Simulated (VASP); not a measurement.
# Li2Ca (Fd-3m) in VASP: single point with PBEsol

Aim: the single point of Li2Ca with PBEsol.

Program: VASP 6.6.1. These are calculated values, not measurements. Logs are shortened: lines on timing, memory, paths and dates and some standing lists are left out, and cuts for length are marked.

## 1. The cell of the first run

The structure is cubic, space group Fd-3m (No. 227). Conventional cell: a = 8.856 Å, b = 8.856 Å, c = 8.856 Å, α = 90.00°, β = 90.00°, γ = 90.00°. Within 4.1 Å of Li (site symmetry -3m) lie 6 Li at 3.13 Å and 6 Ca at 3.67 Å. Within 4.8 Å of Ca (site symmetry -43m) lie 12 Li at 3.67 Å and 4 Ca at 3.83 Å.

## 2. Single point, PBEsol

INCAR reads:

```
ALGO = Normal
EDIFF = 1E-6
ENCUT = 750
GGA = PS
GGA_COMPAT = F
ISIF = 2
ISMEAR = -1
LASPH = T
LCHARG = T
LELF = T
LREAL = F
LVHAR = T
LWAVE = F
NBANDS = 25
NELM = 120
PREC = Accurate
SIGMA = 0.15
```

KPOINTS reads:

```
k-points
0
Gamma
  4 4 4
```

POSCAR reads:

```
Li2Ca
1.0
    0.0000000000      4.4280000000      4.4280000000
    4.4280000000      0.0000000000      4.4280000000
    4.4280000000      4.4280000000      0.0000000000
Li Ca
4 2
Direct
    0.6250000000      0.6250000000      0.6250000000
    0.1250000000      0.6250000000      0.6250000000
    0.6250000000      0.6250000000      0.1250000000
    0.6250000000      0.1250000000      0.6250000000
    0.0000000000      0.0000000000      0.0000000000
    0.2500000000      0.2500000000      0.2500000000
```

Potentials or basis: VASP PAW PBE potentials, release 64 (Li_sv, Ca_sv).

Run with:

```sh
cat potpaw_PBE.64/Li_sv/POTCAR potpaw_PBE.64/Ca_sv/POTCAR > POTCAR
mpirun -np 1 vasp_std > vasp.out
```

OUTCAR:

```text
EDIFF = 1E-6
   ENCUT = 750
   GGA = PS
   ISIF = 2
   ISMEAR = -1
   LASPH = T
   LREAL = F
   NELM = 120
   PREC = Accurate

 ion  position               nearest neighbor table
   1  0.625  0.625  0.625-
   2  0.125  0.625  0.625-
   3  0.625  0.625  0.125-
   4  0.625  0.125  0.625-
   5  0.000  0.000  0.000-
   6  0.250  0.250  0.250-

  LATTYP: Found a face centered cubic cell.
 ALAT       =     8.8560000000

  Lattice vectors:

 A1 = (   0.0000000000,   4.4280000000,   4.4280000000)
 A2 = (   4.4280000000,   0.0000000000,   4.4280000000)
 A3 = (   4.4280000000,   4.4280000000,   0.0000000000)

Analysis of symmetry for initial positions (statically):
=====================================================================
 Subroutine PRICEL returns:
 Original cell was already a primitive cell.

 Routine SETGRP: Setting up the symmetry group for a
 face centered cubic supercell.

 Subroutine GETGRP returns: Found 48 space group operations
 (whereof 24 operations were pure point group operations)
 out of a pool of 48 trial point group operations.

The static configuration has the point symmetry T_d .
 The point group associated with its full space group is O_h .

Analysis of symmetry for dynamics (positions and initial velocities):
=====================================================================
 Subroutine PRICEL returns:
 Original cell was already a primitive cell.

 Routine SETGRP: Setting up the symmetry group for a
 face centered cubic supercell.

 Subroutine GETGRP returns: Found 48 space group operations
 (whereof 24 operations were pure point group operations)
 out of a pool of 48 trial point group operations.

The dynamic configuration has the point symmetry T_d .
 The point group associated with its full space group is O_h .

 Subroutine INISYM returns: Found 48 space group operations
 (whereof 24 operations are pure point group operations),
 and found     1 'primitive' translations

----------------------------------------------------------------------------------------

                                     Primitive cell

  volume of cell :     173.6412

  direct lattice vectors                    reciprocal lattice vectors
     0.000000000  4.428000000  4.428000000    -0.112917796  0.112917796  0.112917796
     4.428000000  0.000000000  4.428000000     0.112917796 -0.112917796  0.112917796
     4.428000000  4.428000000  0.000000000     0.112917796  0.112917796 -0.112917796

  length of vectors
     6.262137654  6.262137654  6.262137654     0.195579359  0.195579359  0.195579359

  position of ions in fractional coordinates (direct lattice)
     0.625000000  0.625000000  0.625000000
     0.125000000  0.625000000  0.625000000
     0.625000000  0.625000000  0.125000000
     0.625000000  0.125000000  0.625000000
     0.000000000  0.000000000  0.000000000
     0.250000000  0.250000000  0.250000000

  ion indices of the primitive-cell ions
   primitive index   ion index
                 1           1
                 2           2
                 3           3
                 4           4
                 5           5
                 6           6

----------------------------------------------------------------------------------------

 KPOINTS: k-points

Automatic generation of k-mesh.
 Grid dimensions read from file:
 generate k-points for:    4    4    4

 Generating k-lattice:

  Cartesian coordinates                     Fractional coordinates (reciprocal lattice)
    -0.028229449  0.028229449  0.028229449     0.250000000  0.000000000  0.000000000
     0.028229449 -0.028229449  0.028229449     0.000000000  0.250000000  0.000000000
     0.028229449  0.028229449 -0.028229449     0.000000000  0.000000000  0.250000000

  Length of vectors
     0.048894840  0.048894840  0.048894840

  Shift w.r.t. Gamma in fractional coordinates (k-lattice)
     0.000000000  0.000000000  0.000000000

 Subroutine IBZKPT returns following result:
 ===========================================

 Found      8 irreducible k-points:

 Following reciprocal coordinates:
            Coordinates               Weight
  0.000000  0.000000  0.000000      1.000000
  0.250000  0.000000  0.000000      8.000000
  0.500000  0.000000  0.000000      4.000000
  0.250000  0.250000  0.000000      6.000000
  0.500000  0.250000  0.000000     24.000000
 -0.250000  0.250000  0.000000     12.000000
  0.500000  0.500000  0.000000      3.000000
 -0.250000  0.500000  0.250000      6.000000
   k-points           NKPTS =      8   k-points in BZ     NKDIM =      8   number of bands    NBANDS=     25
   number of dos      NEDOS =    301   number of ions     NIONS =      6
   total plane-waves  NPLWV = 175616
   dimension x,y,z NGX =    56 NGY =   56 NGZ =   56
   dimension x,y,z NGXF=   112 NGYF=  112 NGZF=  112
   ions per type =               4   2
   NGX,Y,Z   is equivalent  to a cutoff of  14.87, 14.87, 14.87 a.u.
   NGXF,Y,Z  is equivalent  to a cutoff of  29.73, 29.73, 29.73 a.u.
 SYSTEM =  unknown system
   PREC   = accura    normal or accurate (medium, high low for compatibility)
   ISTART =      0    job   : 0-new  1-cont  2-samecut
   ICHARG =      2    charge: 1-file 2-atom 10-const
   ISPIN  =      1    spin polarized calculation?
   LNONCOLLINEAR =      F non collinear calculations
   LSORBIT =      F    spin-orbit coupling
   LASPH  =      T    aspherical Exc in radial PAW
   ENCUT  =  750.0 eV  55.12 Ry    7.42 a.u.  13.98 13.98 13.98*2*pi/ulx,y,z
   NELM   =    120;   NELMIN=  2; NELMDL= -5     # of ELM steps
   EDIFF  = 0.1E-05   stopping-criterion for ELM
   LREAL  =      F    real-space projection
   EDIFFG = 0.1E-04   stopping-criterion for IOM
   NSW    =      0    number of steps for IOM
   IBRION =     -1    ionic relax: 0-MD 1-quasi-New 2-CG
   NFREE  =      0    steps in history (QN), initial steepest desc. (CG)
   ISIF   =      2    stress and relaxation
   ISYM   =      2    0-nonsym 1-usesym 2-fastsym
   POTIM  = 0.5000    time-step for ionic-motion
   TEBEG  =    0.0;   TEEND  =   0.0 temperature during run
   PSTRESS=    0.0 pullay stress
   NELECT =      32.0000    total number of electrons
   NUPDOWN=      -1.0000    fix difference up-down
   EMIN   =  10.00;   EMAX   =-10.00  energy-range for DOS
   EFERMI =   0.00;   METHOD = LEGACY
   ISMEAR =    -1;   SIGMA  =   0.15  broadening in eV -4-tet -1-fermi 0-gaus
   EFERMI_NEDOS =   21; number of points for ismear=-14 and -15
   IALGO  =     38    algorithm
   IMIX   =      4    mixing-type and parameters
     AMIX     =   0.40;   BMIX     =  1.00
     AMIX_MAG =   1.60;   BMIX_MAG =  1.00
  volume/ion in A,a.u.               =      28.94       195.30
  Fermi-wavevector in a.u.,A,eV,Ry     =   0.931624  1.760514 11.808806  0.867923
  Thomas-Fermi vector in A             =   2.058136
   LORBIT       =      0    0 simple, 1 ext, 2 COOP (PROOUT), +10 PAW based schemes
   GGA     = PS    functional components
   LHFCALC =     F    Hartree Fock is set to
   AEXX    =    0.0000 exact exchange contribution
   IVDW    =     0    specifies the selected vdW correction
   LEPSILON=     F    determine dielectric tensor
   LRPA    =     F    only Hartree local field effects (RPA)
 non-spin polarized calculation
  energy-cutoff  :      750.00
  volume of cell :      173.64
 maximum number of plane-waves:      8144
   NGX = 27   NGY = 27   NGZ = 27

 number of electron      31.9999998 magnetization

 Free energy of the ion-electron system (eV)
  ---------------------------------------------------
  ext. energy  EPLUGINS =         0.00000000
  ---------------------------------------------------
  free energy    TOTEN  =       -12.33661792 eV

  energy without entropy =      -11.97163797  energy(sigma->0) =      -12.15412795

 E-fermi :   1.1012     XC(G=0):  -7.2887

 val. band max:        1.0396924051   @ k =   0.2500   0.2500   0.0000
 cond. band min:       1.1957991514   @ k =  -0.2500   0.2500   0.0000
 fundamental gap:      0.1561067463
 Fermi energy:         1.1012070171

 k-point     1 :       0.0000    0.0000    0.0000
  band No.  band energies     occupation
      1     -44.8107      2.00000
      2     -44.8011      2.00000
      3     -44.8011      2.00000
      4     -44.8011      2.00000
      5     -40.8199      2.00000
      6     -40.8081      2.00000
[... 17 lines left out ...]
     24       4.5308      0.00000
     25       4.5325      0.00000

 k-point     2 :       0.2500    0.0000    0.0000
  band No.  band energies     occupation
      1     -44.8097      2.00000
      2     -44.8021      2.00000
      3     -44.8011      2.00000
      4     -44.8011      2.00000
      5     -40.8186      2.00000
      6     -40.8093      2.00000
[... 17 lines left out ...]
     24       4.3161      0.00000
     25       4.3168      0.00000

 k-point     3 :       0.5000    0.0000    0.0000
  band No.  band energies     occupation
      1     -44.8083      2.00000
      2     -44.8035      2.00000
      3     -44.8011      2.00000
      4     -44.8011      2.00000
      5     -40.8169      2.00000
      6     -40.8110      2.00000
[... 17 lines left out ...]
     24       3.9203      0.00000
     25       4.5992      0.00000

 k-point     4 :       0.2500    0.2500    0.0000
  band No.  band energies     occupation
      1     -44.8093      2.00000
      2     -44.8025      2.00000
      3     -44.8011      2.00000
      4     -44.8011      2.00000
      5     -40.8181      2.00000
      6     -40.8098      2.00000
[... 17 lines left out ...]
     24       4.2605      0.00000
     25       4.2662      0.00000

 k-point     5 :       0.5000    0.2500    0.0000
  band No.  band energies     occupation
      1     -44.8076      2.00000
      2     -44.8042      2.00000
      3     -44.8011      2.00000
      4     -44.8011      2.00000
      5     -40.8161      2.00000
      6     -40.8119      2.00000
[... 17 lines left out ...]
     24       3.8209      0.00000
     25       4.2915      0.00000

 k-point     6 :      -0.2500    0.2500    0.0000
  band No.  band energies     occupation
      1     -44.8083      2.00000
      2     -44.8035      2.00000
      3     -44.8011      2.00000
      4     -44.8011      2.00000
      5     -40.8169      2.00000
      6     -40.8110      2.00000
[... 17 lines left out ...]
     24       4.1240      0.00000
     25       4.2607      0.00000

 k-point     7 :       0.5000    0.5000    0.0000
  band No.  band energies     occupation
      1     -44.8059      2.00000
      2     -44.8059      2.00000
      3     -44.8011      2.00000
      4     -44.8011      2.00000
      5     -40.8140      2.00000
      6     -40.8140      2.00000
[... 17 lines left out ...]
     24       3.8572      0.00000
     25       3.8912      0.00000

 k-point     8 :      -0.2500    0.5000    0.2500
  band No.  band energies     occupation
      1     -44.8059      2.00000
      2     -44.8059      2.00000
      3     -44.8011      2.00000
      4     -44.8011      2.00000
      5     -40.8140      2.00000
      6     -40.8140      2.00000
[... 17 lines left out ...]
     24       3.7062      0.00000
     25       3.9679      0.00000

------------------------ aborting loop because EDIFF is reached ----------------------------------------

  FORCE on cell =-STRESS in cart. coord.  units (eV):
  Direction    XX          YY          ZZ          XY          YZ          ZX
  --------------------------------------------------------------------------------------
  -------------------------------------------------------------------------------------
  Total       -0.9688117     -0.9688117     -0.9688117      0.0000000      0.0000000     -0.0000000
  in kB       -8.9391686     -8.9391686     -8.9391686      0.0000000      0.0000000     -0.0000000
  external PRESSURE =      -8.9391686 kB  Pullay stress =       0.0000000 kB

 VOLUME and BASIS-vectors are now :
 -----------------------------------------------------------------------------
  energy-cutoff  :      750.00
  volume of cell :      173.64
      direct lattice vectors                 reciprocal lattice vectors
     0.000000000  4.428000000  4.428000000    -0.112917796  0.112917796  0.112917796
     4.428000000  0.000000000  4.428000000     0.112917796 -0.112917796  0.112917796
     4.428000000  4.428000000  0.000000000     0.112917796  0.112917796 -0.112917796

 POSITION                                       TOTAL-FORCE (eV/Angst)
 -----------------------------------------------------------------------------------
      5.53500      5.53500      5.53500         0.000000     -0.000000      0.000000
      5.53500      3.32100      3.32100         0.000000     -0.000000      0.000000
      3.32100      3.32100      5.53500         0.000000     -0.000000      0.000000
      3.32100      5.53500      3.32100         0.000000     -0.000000      0.000000
      0.00000      0.00000      0.00000         0.000000     -0.000000     -0.000000
      2.21400      2.21400      2.21400        -0.000000      0.000000     -0.000000
 -----------------------------------------------------------------------------------
    total drift:                                0.000000      0.000000      0.000000

  FREE ENERGIE OF THE ION-ELECTRON SYSTEM (eV)
  ---------------------------------------------------
  free  energy   TOTEN  =       -12.3366179203 eV

  energy  without entropy=      -11.9716379749  energy(sigma->0) =      -12.15412795
```

It took 1.9 min on 1 thread of Intel Xeon 8481C, shared host; peak memory 0.43 GiB.

What came out:

```
Free energy            : -12.3366 eV
Pressure               : -0.9 GPa
Band gap on the k mesh : zero (bands 16 and 17 overlap by 0.51 eV)
```

Levels at points of the mesh, in eV from the Fermi level:
| k point | band 13 | band 14 | band 15 | band 16 | band 17 | band 18 |
| --- | --- | --- | --- | --- | --- | --- |
| (0.00, 0.00, 0.00) | -3.73 | 0.25 | 0.25 | 0.25 | 0.52 | 0.58 |
| (0.50, 0.00, 0.00) | -2.60 | -2.20 | 0.19 | 0.19 | 0.39 | 0.51 |
| (0.50, 0.50, 0.00) | -1.99 | -1.99 | -0.71 | -0.71 | -0.26 | -0.26 |

Caveat: the PAW data sets were made with another functional, which shifts forces and pressure a little.

The gap in the log of VASP goes by the Fermi energy; the results here count the filled bands.